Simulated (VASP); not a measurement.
# Sr2Fe2S2OF2: what a Hubbard U does to the moments, part 2 of 2

How do the moments of Sr2Fe2S2OF2 change with U? The starting structure is a measured crystal structure from the Crystallography Open Database. The reference starts from antiferromagnetic moments, in one pattern that fits into this cell.

VASP 6.6.1.

Results so far: PBEsol 3.22 μB on Fe; PBEsol+U (Fe d 2 eV) 3.48 μB on Fe.

### Step 4. Run with PBEsol+U (Fe d 4 eV)

Level of this step: PBEsol, DFT+U (Fe d 4 eV), spin-polarised from an antiferromagnetic start; plane waves and PAW (Sr_sv, Fe, S, F, O) (VASP).

Against step 2 the input has LDAU = .TRUE., LDAUTYPE = 2, LDAUL = -1 2 -1 -1 -1, LDAUU = 0 4 0 0 0, LDAUJ = 0 0 0 0 0 and LDAUPRINT = 1.

Input file INCAR:

```
SYSTEM = Sr2Fe2S2OF2
PREC = Accurate
ENCUT = 480
EDIFF = 1E-07
NELM = 200
ISMEAR = 0
SIGMA = 0.05
LREAL = .FALSE.
ALGO = Normal
GGA = PS
NBANDS = 47
ISPIN = 2
MAGMOM = 0 0 3.6 -3.6 0 0 0 0 0
LDAU = .TRUE.
LDAUTYPE = 2
LDAUL = -1 2 -1 -1 -1
LDAUU = 0 4 0 0 0
LDAUJ = 0 0 0 0 0
LDAUPRINT = 1
LASPH = .TRUE.
LMAXMIX = 4
LORBIT = 11
LWAVE = .FALSE.
LCHARG = .FALSE.
KPAR = 8
```

Input file POSCAR:

```
Sr2Fe2S2OF2
1.0
    0.0000000000     -4.0400000000      0.0000000000
   -4.0400000000      0.0000000000      0.0000000000
    2.0200000000     -2.0200000000     -8.9990000000
Sr Fe S F O
2 2 2 2 1
Direct
    0.3290000000      0.6710000000      0.3420000000
    0.6710000000      0.3290000000      0.6580000000
    0.5000000000      0.0000000000      0.0000000000
    0.0000000000      0.5000000000      0.0000000000
    0.9061900000      0.0938100000      0.1876200000
    0.0938100000      0.9061900000      0.8123800000
    0.7500000000      0.7500000000      0.5000000000
    0.2500000000      0.2500000000      0.5000000000
    0.5000000000      0.5000000000      0.0000000000
```

Input file KPOINTS:

```
Automatic mesh
0
Gamma
8 8 8
0 0 0
```

The projector-augmented-wave data sets are Sr_sv, Fe, S, F and O (PBE family, release 64).

Run with:

```
> mpirun -np 8 vasp_std
```

What it wrote:

```text
[... set-up lines as in an earlier step ...]
 entering main loop
       N       E                     dE             d eps       ncg     rms          rms(c)
DAV:   1     0.689828483937E+03    0.68983E+03   -0.29316E+04 11092   0.137E+03
DAV:   2     0.364468488285E+02   -0.65338E+03   -0.61527E+03 11519   0.375E+02
DAV:   3    -0.524104754974E+02   -0.88857E+02   -0.86890E+02 13400   0.154E+02
DAV:   4    -0.593938471856E+02   -0.69834E+01   -0.68920E+01 17568   0.396E+01
[...]
DAV:  17    -0.547996381295E+02    0.45474E-06   -0.75086E-06 15433   0.169E-02    0.549E-03
DAV:  18    -0.547996384136E+02   -0.28409E-06   -0.11716E-06 17450   0.764E-03    0.249E-03
DAV:  19    -0.547996384381E+02   -0.24465E-07   -0.39249E-07 12009   0.395E-03
   1 F= -.54799638E+02 E0= -.54799638E+02  d E =-.875829E-23  mag=    -0.0000
```

The job ended after 3.5 min (8 MPI ranks of Intel Xeon Platinum 8488C (Sapphire Rapids), shared host; peak memory 5.5 GiB; 22 min of CPU time).

OUTCAR, selected parts (step 4):

```text
  Total       -1.9409395     -1.9409395     -1.6085501      0.0000000      0.0000000     -0.0000000
  in kB      -21.1721807    -21.1721807    -17.5464069      0.0000000      0.0000000     -0.0000000
  external PRESSURE =     -19.9635894 kB  Pullay stress =       0.0000000 kB

 POSITION                                       TOTAL-FORCE (eV/Angst)
 -----------------------------------------------------------------------------------
     -2.02000     -2.02000     -3.07766         0.000000     -0.000000     -0.003544
      0.00000     -4.04000     -5.92134        -0.000000      0.000000      0.003544
      0.00000     -2.02000      0.00000         0.000000     -0.000000      0.000000
     -2.02000      0.00000      0.00000         0.000000     -0.000000      0.000000
      0.00000     -4.04000     -1.68839         0.000000     -0.000000      0.069527
     -2.02000     -2.02000     -7.31061         0.000000     -0.000000     -0.069527
     -2.02000     -4.04000     -4.49950        -0.000000      0.000000      0.000000
      0.00000     -2.02000     -4.49950         0.000000     -0.000000      0.000000
     -2.02000     -2.02000      0.00000         0.000000     -0.000000      0.000000
 -----------------------------------------------------------------------------------
    total drift:                               -0.000000     -0.000000     -0.000000

  FREE ENERGIE OF THE ION-ELECTRON SYSTEM (eV)
  ---------------------------------------------------
  free  energy   TOTEN  =       -54.7996384381 eV

  energy  without entropy=      -54.7996384381  energy(sigma->0) =      -54.79963844

 magnetization (x)
# of ion       s       p       d       tot
------------------------------------------
    1        0.000   0.000   0.000   0.000
    2        0.000   0.000   0.000   0.000
    3        0.028   0.026   3.579   3.633
    4       -0.028  -0.026  -3.579  -3.633
    5        0.000   0.000   0.000   0.000
    6        0.000   0.000   0.000   0.000
    7        0.000   0.000   0.000   0.000
    8        0.000   0.000   0.000   0.000
    9        0.000   0.000   0.000   0.000
--------------------------------------------------
tot         -0.000   0.000  -0.000  -0.000

[... 2 parts as in an earlier step ...]

[... 1 further part left out ...]
[key lines of the parts left out:]
E-fermi :   3.4962
```

PBEsol+U (Fe d 4 eV): the moments inside the Fe spheres have a mean size of 3.63 μB, and the cell carries 0.00 μB, with a gap of 2.41 eV on the mesh.

### Step 5. Run with PBEsol+U (Fe d 6 eV)

Against step 2 the input has LDAU = .TRUE., LDAUTYPE = 2, LDAUL = -1 2 -1 -1 -1, LDAUU = 0 6 0 0 0, LDAUJ = 0 0 0 0 0 and LDAUPRINT = 1.

Changes to INCAR since step 4:

```diff
@@ -16,3 +16,3 @@
 LDAUL = -1 2 -1 -1 -1
-LDAUU = 0 4 0 0 0
+LDAUU = 0 6 0 0 0
 LDAUJ = 0 0 0 0 0
```

POSCAR is that of step 4.

KPOINTS is that of step 4.

Run with:

```
> mpirun -np 8 vasp_std
```

What it wrote:

```text
[... set-up lines as in an earlier step ...]
 entering main loop
       N       E                     dE             d eps       ncg     rms          rms(c)
DAV:   1     0.689863496536E+03    0.68986E+03   -0.29387E+04 11092   0.137E+03
DAV:   2     0.393903510838E+02   -0.65047E+03   -0.61443E+03 11501   0.375E+02
DAV:   3    -0.501205481902E+02   -0.89511E+02   -0.87557E+02 13158   0.154E+02
DAV:   4    -0.572349073465E+02   -0.71144E+01   -0.70240E+01 17570   0.403E+01
[...]
DAV:  17    -0.538815631456E+02    0.52363E-06   -0.79344E-06 15112   0.148E-02    0.472E-03
DAV:  18    -0.538815632654E+02   -0.11973E-06   -0.93691E-07 14587   0.573E-03    0.268E-03
DAV:  19    -0.538815632234E+02    0.41961E-07   -0.17414E-07 10560   0.285E-03
   1 F= -.53881563E+02 E0= -.53881563E+02  d E =-.253604E-20  mag=    -0.0000
```

Wall time 3.6 min (8 MPI ranks); peak memory 5.5 GiB.

OUTCAR, selected parts (step 5):

```text
  Total       -1.2821847     -1.2821847     -1.0471581      0.0000000      0.0000000     -0.0000000
  in kB      -13.9863438    -13.9863438    -11.4226228      0.0000000      0.0000000     -0.0000000
  external PRESSURE =     -13.1317701 kB  Pullay stress =       0.0000000 kB

 POSITION                                       TOTAL-FORCE (eV/Angst)
 -----------------------------------------------------------------------------------
     -2.02000     -2.02000     -3.07766        -0.000000      0.000000     -0.026473
      0.00000     -4.04000     -5.92134         0.000000     -0.000000      0.026473
      0.00000     -2.02000      0.00000        -0.000000     -0.000000     -0.000000
     -2.02000      0.00000      0.00000        -0.000000     -0.000000     -0.000000
      0.00000     -4.04000     -1.68839        -0.000000      0.000000     -0.058014
     -2.02000     -2.02000     -7.31061         0.000000     -0.000000      0.058014
     -2.02000     -4.04000     -4.49950         0.000000      0.000000     -0.000000
      0.00000     -2.02000     -4.49950        -0.000000      0.000000     -0.000000
     -2.02000     -2.02000      0.00000        -0.000000     -0.000000     -0.000000
 -----------------------------------------------------------------------------------
    total drift:                               -0.000000     -0.000000     -0.000000

  FREE ENERGIE OF THE ION-ELECTRON SYSTEM (eV)
  ---------------------------------------------------
  free  energy   TOTEN  =       -53.8815632234 eV

  energy  without entropy=      -53.8815632234  energy(sigma->0) =      -53.88156322

 magnetization (x)
# of ion       s       p       d       tot
------------------------------------------
    1        0.000   0.000   0.000   0.000
    2        0.000   0.000   0.000   0.000
    3        0.029   0.027   3.697   3.752
    4       -0.029  -0.027  -3.697  -3.752
    5        0.000   0.000   0.000   0.000
    6        0.000   0.000   0.000   0.000
    7        0.000   0.000   0.000   0.000
    8        0.000   0.000   0.000   0.000
    9        0.000   0.000   0.000   0.000
--------------------------------------------------
tot          0.000  -0.000   0.000  -0.000

[... 2 parts as in an earlier step ...]

[... 1 further part left out ...]
[key lines of the parts left out:]
E-fermi :   3.2262
```

PBEsol+U (Fe d 6 eV): the moments inside the Fe spheres have a mean size of 3.75 μB, and the cell carries 0.00 μB, with a gap of 3.30 eV on the mesh.

### Step 6. All runs side by side

| run | mean size of the moment on Fe (μB) | cell (μB) | gap on the mesh (eV) | core minutes |
| --- | --- | --- | --- | --- |
| PBEsol | 3.22 | 0.0 | none | 28.3 |
| PBEsol+U (Fe d 2 eV) | 3.48 | 0.0 | 1.24 | 29.3 |
| PBEsol+U (Fe d 4 eV) | 3.63 | 0.0 | 2.41 | 28.1 |
| PBEsol+U (Fe d 6 eV) | 3.75 | 0.0 | 3.3 | 28.7 |

Core minutes are wall time times ranks of the run shown, on a shared host.

### Step 7. Results

| Quantity | Value |
| --- | --- |
| mean size of the moment on Fe, PBEsol | 3.22 μB |
| mean size of the moment on Fe, PBEsol+U (Fe d 2 eV) | 3.48 μB |
| mean size of the moment on Fe, PBEsol+U (Fe d 4 eV) | 3.63 μB |
| mean size of the moment on Fe, PBEsol+U (Fe d 6 eV) | 3.75 μB |

In words: In order of rising U the Fe moment is 3.22, 3.48, 3.63, 3.75 μB and the gap on the mesh no gap, 1.244 eV, 2.408 eV, 3.296 eV. DFT+U can end in one of several states, and no search among them was made. Orbital moments aren't included. Experiment finds antiferromagnetic order in this phase at low temperature (arxiv:1301.5056), which need not be an order tried here. Moments are counted inside the PAW spheres, so the part between the atoms is missing from them. The magnetic order was set by hand and not searched for; longer or canted orders weren't tried. Another run with the same input but another start ends lower by 17 meV an atom, with moments of up to 3.4 μB and 7.9 μB a cell; so the state that PBEsol gives here isn't the lowest. Further runs on this material are not shown.

[Lines on the potential files, build, host, timing and source positions are cut from VASP's logs without a mark.]

[Logs are printed without paths, hosts, clocks, repeated set-up lines and the standing remarks that a program may print on its own settings, such as how far it seeks lower states.]

[Hosts, paths, dates, database ids (printed as entryN), source tags and the programs' standing remarks are cut or masked in the printed files.]
